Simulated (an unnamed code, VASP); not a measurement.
# AlN in two plane-wave programs

Aim: how closely do two programs agree when they are given the same cell, functional and k mesh? The cell is taken from a series of runs on this material, whose earlier steps may have relaxed, scaled, displaced or heated it; both programs get it as it stands.

Program: the unnamed code. Level of theory: plane waves, with VASP 6.6.1 beside it; PBE0. Results are calculated unless marked as measured.

**1. Starting point**

Symmetry: P6_3mc, No. 186, hexagonal system. The conventional cell has a = 3.113 Å, b = 3.113 Å, c = 4.981 Å, α = 90.00°, β = 90.00°, γ = 120.00°. Nearest to Al lie 4 N at 1.89 Å. Nearest to N lie 4 Al at 1.89 Å. Farther neighbours and most contacts between anions are not listed.

**2. The unnamed code: G0W0 gap, PBE0**

The unnamed code runs on its PAW soft_1 files.

Quasiparticle shifts depend on high empty states and on the cores, so they are the hardest test of two PAW sets.

Contents of input.yaml:

```yaml
crystal:
  lattice:
    - [3.113, 0.0, 0.0]
    - [-1.5565, 2.695937082, 0.0]
    - [0.0, 0.0, 4.981]
  atoms:
    - { symbol: Al, position: [0.3333333333, 0.6666666667, 0.0] }
    - { symbol: Al, position: [0.6666666667, 0.3333333333, 0.5] }
    - { symbol: "N", position: [0.3333333333, 0.6666666667, 0.38] }
    - { symbol: "N", position: [0.6666666667, 0.3333333333, 0.88] }
kpoints:
  mp_grid: { grid: [6, 6, 4] }
hamiltonian:
  xc: pbe0
  pseudopotentials: { kind: paw, paw: { folder: soft_1 } }
scf:
  occupations: { method: fixed }
gw:
  n_empty_bands: 94
  ecut_chi: 100
  qp_bands: [v2, c2]
  qp_kpoints: band_edges
  screening: { model: contour_deformation }
```

Launch:

```console
dft run input.yaml --threads 3 --pin off --max-ram 92160MiB --backend cuda --events-out ev --progress --plain --runs-dir out --devices 1 --max-vram 13GiB
```

Numbers of over 12 decimals in the logs are rounded to 6 here.

Output:

```text
GPUs: using 1 of 1 available (devices: 1).
Engine: dft, x86_64-unknown-linux-gnu
Pseudopotentials: kind: paw
Pseudopotential: Al, paw, valence charge 3, recommended cutoff 420 eV (normal), soft_1/Al.paw
Pseudopotential: N, paw, valence charge 5, recommended cutoff 420 eV (normal), soft_1/N.paw
Functional definition: PBE0
  parameter a = 0.25
  parameter kappa = 0.804
  parameter beta = 0.066725
  exchange = (1 - a)*pbe_x(kappa = kappa, mu = beta*pi^2/3) + a*exact_x
  correlation = pbe_c(beta = beta)
davidson cushion auto → on  (no smearing: the cushion is to keep the highest requested band from converging to the state above it; pin scf.eigensolver.cushion to override)
device memory: the entry about to start is reckoned to put 0.5 GiB on a device that reports 52.0 GiB free (of which the cap on the GPU budget leaves the run 13.0 GiB)
GPU FFT provider: cuFFT
GPU libraries: cuBLAS 13.8.2, cuFFT 12.4.0, cuSOLVER 12.3.4
Crystal: 4 atoms, lattice volume = 41.803 Å³
Basis set: ecut = 420 eV, 809 PW (Γ)
Bands: 12, of which v1, the nominal top of the filled ones, is band 8 counted from 1 (7 counted from 0)
Symmetry: 12 space group operations
Space group: P63mc (ITA 186), of the structure as read, at distance tolerance 3.5e-5 Å
k-points: 21 of 144 (time reversal used)
Non-local potential: Al, projectors of the file, l = 0: 2, l = 1: 2, l = 2: 1
Non-local potential: N, projectors of the file, l = 0: 2, l = 1: 2, l = 2: 1
PAW form: soft (Blöchl's): semilocal exchange-correlation on the pseudo side does not see the compensation charge
PAW frozen core: Al, regenerated for the run's functional, and the local potential with it (the file was generated under x = pbe(κ = 0.804, μ = 0.219515), c = pbe(β = 0.066725))
PAW frozen core: N, regenerated for the run's functional, and the local potential with it (the file was generated under x = pbe(κ = 0.804, μ = 0.219515), c = pbe(β = 0.066725))
PAW one-centre angular grid: Al, 110 points (default); XC on 64 Gauss nodes
PAW one-centre angular grid: N, 110 points (default); XC on 64 Gauss nodes
Initial density: superposition of atomic densities (chi_scale 0.1, normalization cell, long waves kept (reshape's long-wave potential 0.00 eV rms))
Initial wavefunctions: pseudopotential atomic-orbital guess
GPU buffer pool allocated for 20736 grid points (all kernels)
GPU transforms: local potential and band sums: pruned to the plane-wave sphere, on 24×24×36
Functional: x = pbe(κ = 0.804, μ = 0.219515), c = pbe(β = 0.066725), warm-up for x = 0.75 pbe(κ = 0.804, μ = 0.219515) + 0.25 exact, c = pbe(β = 0.066725)
SCF iter   1: F=—  HF=-1851.404309 eV  |F-HF|=—  |Δ(HF+E_count)|=         —  Δρ=1.39e-1  dr2=9.89e0  ethr=1.00e-1  ⟨swp⟩=4.4  Hψ=985  notcnv=0
preconditioner: auto → none  [insulator: Δε(μ)=5.476 eV  Ē_g=14.262 eV  n_scr=2 (ndim 8)  ℏωp=23.0 eV  f_vac=0.000]
SCF iter   2: F=—  HF=-1848.906149 eV  |F-HF|=—  |Δ(HF+E_count)|=    2.50e0  Δρ=7.61e-2  dr2=1.43e0  ethr=6.18e-2  ⟨swp⟩=3.0  Hψ=721  notcnv=0
iter 3 solved again at ethr=7.49e-4 eV; its pass at ethr=8.96e-3 eV (dr2=1.20e-1 eV) is discarded
SCF iter   3: F=—  HF=-1848.511356 eV  |F-HF|=—  |Δ(HF+E_count)|=   3.95e-1  Δρ=2.42e-2  dr2=1.19e-1  ethr=7.49e-4  ⟨swp⟩=2.3  Hψ=1251  notcnv=0  defer=1
SCF iter   4: F=—  HF=-1848.499431 eV  |F-HF|=—  |Δ(HF+E_count)|=   1.19e-2  Δρ=3.49e-3  dr2=2.44e-3  ethr=7.45e-4  ⟨swp⟩=2.0  Hψ=588  notcnv=0
SCF iter   5: F=-1848.498728 eV  HF=-1848.498876 eV  |F-HF|=1.48e-4  |Δ(HF+E_count)|=   5.55e-4  Δρ=1.15e-3  dr2=2.30e-4  ethr=1.53e-5  ⟨swp⟩=4.1  Hψ=822  notcnv=0
SCF 1 stopped early in 5 iterations: F = -1848.498728 eV  dr2 = 2.30e-4
  greatest PAW one-centre occupation: 0.790 electrons in one spin orbital (limit 2), on the N atom at site 3 (counted from 0), in its partial waves of l = 0
device memory: the entry about to start is reckoned to put 1.2 GiB on a device that reports 45.7 GiB free (of which the cap on the GPU budget leaves the run 13.0 GiB)
GPU FFT provider: cuFFT
GPU libraries: cuBLAS 13.8.2, cuFFT 12.4.0, cuSOLVER 12.3.4
Initial density: handed on by an earlier stage of this run
Initial wavefunctions: those handed on with the density
GPU buffer pool allocated for 20736 grid points (all kernels)
GPU transforms: local potential and band sums: pruned to the plane-wave sphere, on 24×24×36
Functional: x = 0.75 pbe(κ = 0.804, μ = 0.219515) + 0.25 exact, c = pbe(β = 0.066725)
[...]
Exchange-term sweep: 0 of 21 (spin, k) points
Exchange-term sweep: 2 of 21 (spin, k) points
Exchange-term sweep: 3 of 21 (spin, k) points
Exchange-term sweep: 4 of 21 (spin, k) points
Exchange-term sweep: 5 of 21 (spin, k) points
Exchange-term sweep: 6 of 21 (spin, k) points
Exchange-term sweep: 7 of 21 (spin, k) points
Exchange-term sweep: 8 of 21 (spin, k) points
Exchange-term sweep: 9 of 21 (spin, k) points
Exchange-term sweep: 10 of 21 (spin, k) points
Exchange-term sweep: 11 of 21 (spin, k) points
Exchange-term sweep: 12 of 21 (spin, k) points
Exchange-term sweep: 13 of 21 (spin, k) points
Exchange-term sweep: 14 of 21 (spin, k) points
Exchange-term sweep: 15 of 21 (spin, k) points
Exchange-term sweep: 16 of 21 (spin, k) points
Exchange-term sweep: 17 of 21 (spin, k) points
Exchange-term sweep: 18 of 21 (spin, k) points
Exchange-term sweep: 19 of 21 (spin, k) points
Exchange-term sweep: 20 of 21 (spin, k) points
Exchange-term sweep: 21 of 21 (spin, k) points
G₀W₀ screening: q 1/21
[... further progress lines ...]
hybrid SCF converged: 2 outer / 9 inner (+5 warm-up), last move |dexx| = 8.01e-8 eV, tail = 2.81e-8 eV
Stability not checked: this state was not tested for a lower state beside it, because the functional holds exact exchange (a hybrid, or Hartree-Fock), whose exchange loop this test does not read (fock_operator; see scf.lower_state_search)
Free energy (F): -1849.906127 eV
Frozen-core exchange: fock
Harris-Foulkes:  -1849.906127 eV  (|F-HF|=1.14e-9)
Internal energy: -1849.906127 eV  (E = F + TS)
E sigma→0 (E₀):  -1849.906127 eV
Fermi energy:    5.810227 eV
--- Per-component energies (eV) ---
  E_band       = 1.148171
  E_kinetic    = 314.423245
  E_local      = -420.662813  (includes V_loc(G=0)·N_el)
  E_nonlocal   = 87.109885
  E_hartree    = 156.184423
  E_xc         = -153.719298
  E_vxc        = -166.252017  (∫ρ·V_xc dr)
  E_exx        = -42.489005  (= α·E_x^exact, valence–valence)
  E_paw        = -1198.960028  (= ΣΔE_a)
  E_vpaw       = -40.863723  (= ΣTr[D̂ρ^β])
  E_aug_tail   = 0.001768  (compensation charges beyond the density's cutoff)
  E_ewald      = -591.663270
  E_core_change = -0.131034  (= ΣΔE_core)
  E_smearing   = -0.000000  (= −TS)
  E_closure    = -0.000000  (closes the sum)
  Σ components = -1849.906127   (vs F -1849.906127, Δ=0.00e0)
--- Band table (eV; the first three rows and the last of 21) ---
  k-point 0: bands = ["-10.8513", "-8.5770", "-0.6790", "4.8931", "4.8931", "5.6140", "5.6140", "5.8102", "12.1174", "14.7163"]
  k-point 1: bands = ["-10.5988", "-9.0316", "0.1848", "4.5414", "4.9925", "4.9925", "5.5016", "5.5016", "13.1179", "14.8467"]
  k-point 2: bands = ["-9.9062", "-9.9062", "2.2207", "2.2207", "5.2406", "5.2406", "5.2406", "5.2406", "14.5226", "14.5226"]
  k-point 20: bands = ["-8.1624", "-8.1624", "0.5877", "0.5877", "1.6638", "1.6638", "4.9535", "4.9535", "15.4822", "15.4822"]
  guard bands above this table: 2 of the run's 12 bands. The solve was not asked for them (output.publish_guard_bands: true or output.eigenvalues: true publishes all)
--- G₀W₀: contour deformation, 5 samples at zero and on the imaginary axis and 2 off it, 144 q-points, 94 empty bands' worth ---
  eigenvalues of the whole cell's RPA ε∞ on this k-mesh (on a slab, of 1 + 4πα/V) = 3.4043, 3.4043, 3.5033; static W/v taken at q = 0 is 0.291328
  bands read: the sum over 102 bands ends inside a degenerate multiplet in 2 slots, whose members it reads at an even weight; the widest, k=0: bands 102 to 103 (counted from 1) at 1/2 each
  gw.qp_kpoints: band_edges: 15 of 21 stored k-points solved, in 1 pass; an edge of the gap read off the rows below is read off those points alone
    valence top: of the k-points left out ik 13 came nearest to being solved in a further pass, in band 8 (counted from 1, as in the quasiparticle table): it holds the edge there only if its correction is more favourable than any solved in that band by at least 0.590 eV; those differ by 0.189 eV
    conduction bottom: of the k-points left out ik 16 came nearest to being solved in a further pass, in band 9 (counted from 1, as in the quasiparticle table): it holds the edge there only if its correction is more favourable than any solved in that band by at least 1.345 eV; those differ by 0.335 eV
    ik  band        ε_KS         Σx   Σc(E_QP)       V_xc       Z   E_QP_lin       E_QP  E_QP is
     0     7      5.6140   -21.7351     2.9305   -18.9386  0.8202     5.7480     5.7481  root
     0     8      5.8102   -21.7997     2.8988   -19.0566  0.8204     5.9657     5.9659  root
     0     9     12.1174    -9.3910    -3.5929   -13.4149  0.8490    12.5492    12.5484  root
     0    10     14.7163    -7.7177    -3.9915   -12.1260  0.8534    15.1340    15.1331  root
     1     7      5.5016   -21.7342     2.9529   -18.9070  0.8198     5.6272     5.6273  root
     1     8      5.5016   -21.7342     2.9529   -18.9070  0.8198     5.6272     5.6273  root
     1     9     13.1179    -9.6383    -3.6472   -13.7564  0.8443    13.5899    13.5888  root
     1    10     14.8467    -7.9670    -4.0075   -12.4068  0.8503    15.2799    15.2790  root
     2     7      5.2406   -21.7258     3.0004   -18.8314  0.8189     5.3464     5.3465  root
     2     8      5.2406   -21.7258     3.0004   -18.8314  0.8189     5.3464     5.3465  root
     2     9     14.5226    -8.9701    -3.9250   -13.3751  0.8423    15.0037    15.0025  root
     2    10     14.5226    -8.9701    -3.9250   -13.3751  0.8423    15.0037    15.0025  root
     3     7      5.5245   -21.8039     2.9537   -18.9802  0.8198     5.6545     5.6546  root
     3     8      5.6213   -21.7709     2.9294   -18.9823  0.8198     5.7620     5.7622  root
     3     9     13.4684    -9.6061    -3.6905   -13.7775  0.8427    13.9505    13.9494  root
     3    10     15.8350    -7.6095    -4.1107   -12.1638  0.8486    16.2797    16.2786  root
     4     7      5.2320   -21.5613     2.9706   -18.6928  0.8190     5.3341     5.3342  root
     4     8      5.3504   -21.7343     2.9759   -18.8725  0.8194     5.4645     5.4646  root
     4     9     13.9275    -9.1142    -3.7796   -13.3586  0.8423    14.3935    14.3924  root
     4    10     15.8774    -7.8949    -4.1398   -12.4896  0.8429    16.3336    16.3323  root
     6     7      4.8729   -21.3463     2.9887   -18.4346  0.8181     4.9498     4.9499  root
     6     8      5.2391   -21.7761     2.9979   -18.8846  0.8190     5.3455     5.3456  root
     6     9     14.2241    -6.7912    -3.8973   -11.0163  0.8517    14.5524    14.5519  root
     6    10     14.6944    -5.9336    -3.9837   -10.2000  0.8502    14.9775    14.9770  root
[...]
18     7      3.2326   -20.8282     3.2200   -17.5751  0.8112     3.1996     3.1996  root
    18     8      3.2326   -20.8282     3.2200   -17.5751  0.8112     3.1996     3.1996  root
    18     9     12.9027    -4.6931    -3.8103    -8.6491  0.8615    13.0485    13.0484  root
    18    10     16.5258    -7.3207    -4.2424   -12.0149  0.8310    16.9790    16.9776  root
    20     7      4.9535   -21.7504     3.0327   -18.8037  0.8178     5.0394     5.0395  root
    20     8      4.9535   -21.7504     3.0327   -18.8037  0.8178     5.0394     5.0395  root
    20     9     15.4822    -6.4909    -4.0938   -10.9299  0.8403    15.8281    15.8274  root
    20    10     15.4822    -6.4909    -4.0938   -10.9299  0.8403    15.8281    15.8274  root
```

The job ended after 42 s (1 × NVIDIA H100 80GB HBM3 (shared by up to 6 runs) with 3 threads of AMD EPYC 7R13 (Zen 3), shared host; peak memory 1.3 GiB).

In the SCF lines HF is the Harris–Foulkes energy and dr2 the Hartree energy of the density residual, in eV; the loop may stop once dr2 is under the threshold and the program's other checks hold. Hψ counts applications of the Hamiltonian.

(Continued in part 2 of 2.)

[Lines on the potential files, build, host, timing and source positions are cut from VASP's logs without a mark.]

[Logs are printed without paths, hosts, clocks, repeated set-up lines and the standing remarks that a program may print on its own settings, such as how far it seeks lower states.]

[Hosts, paths, dates, database ids (printed as entryN), source tags and the programs' standing remarks are cut or masked in the printed files.]

[VASP runs that did not converge can be left out without a line of their own.]
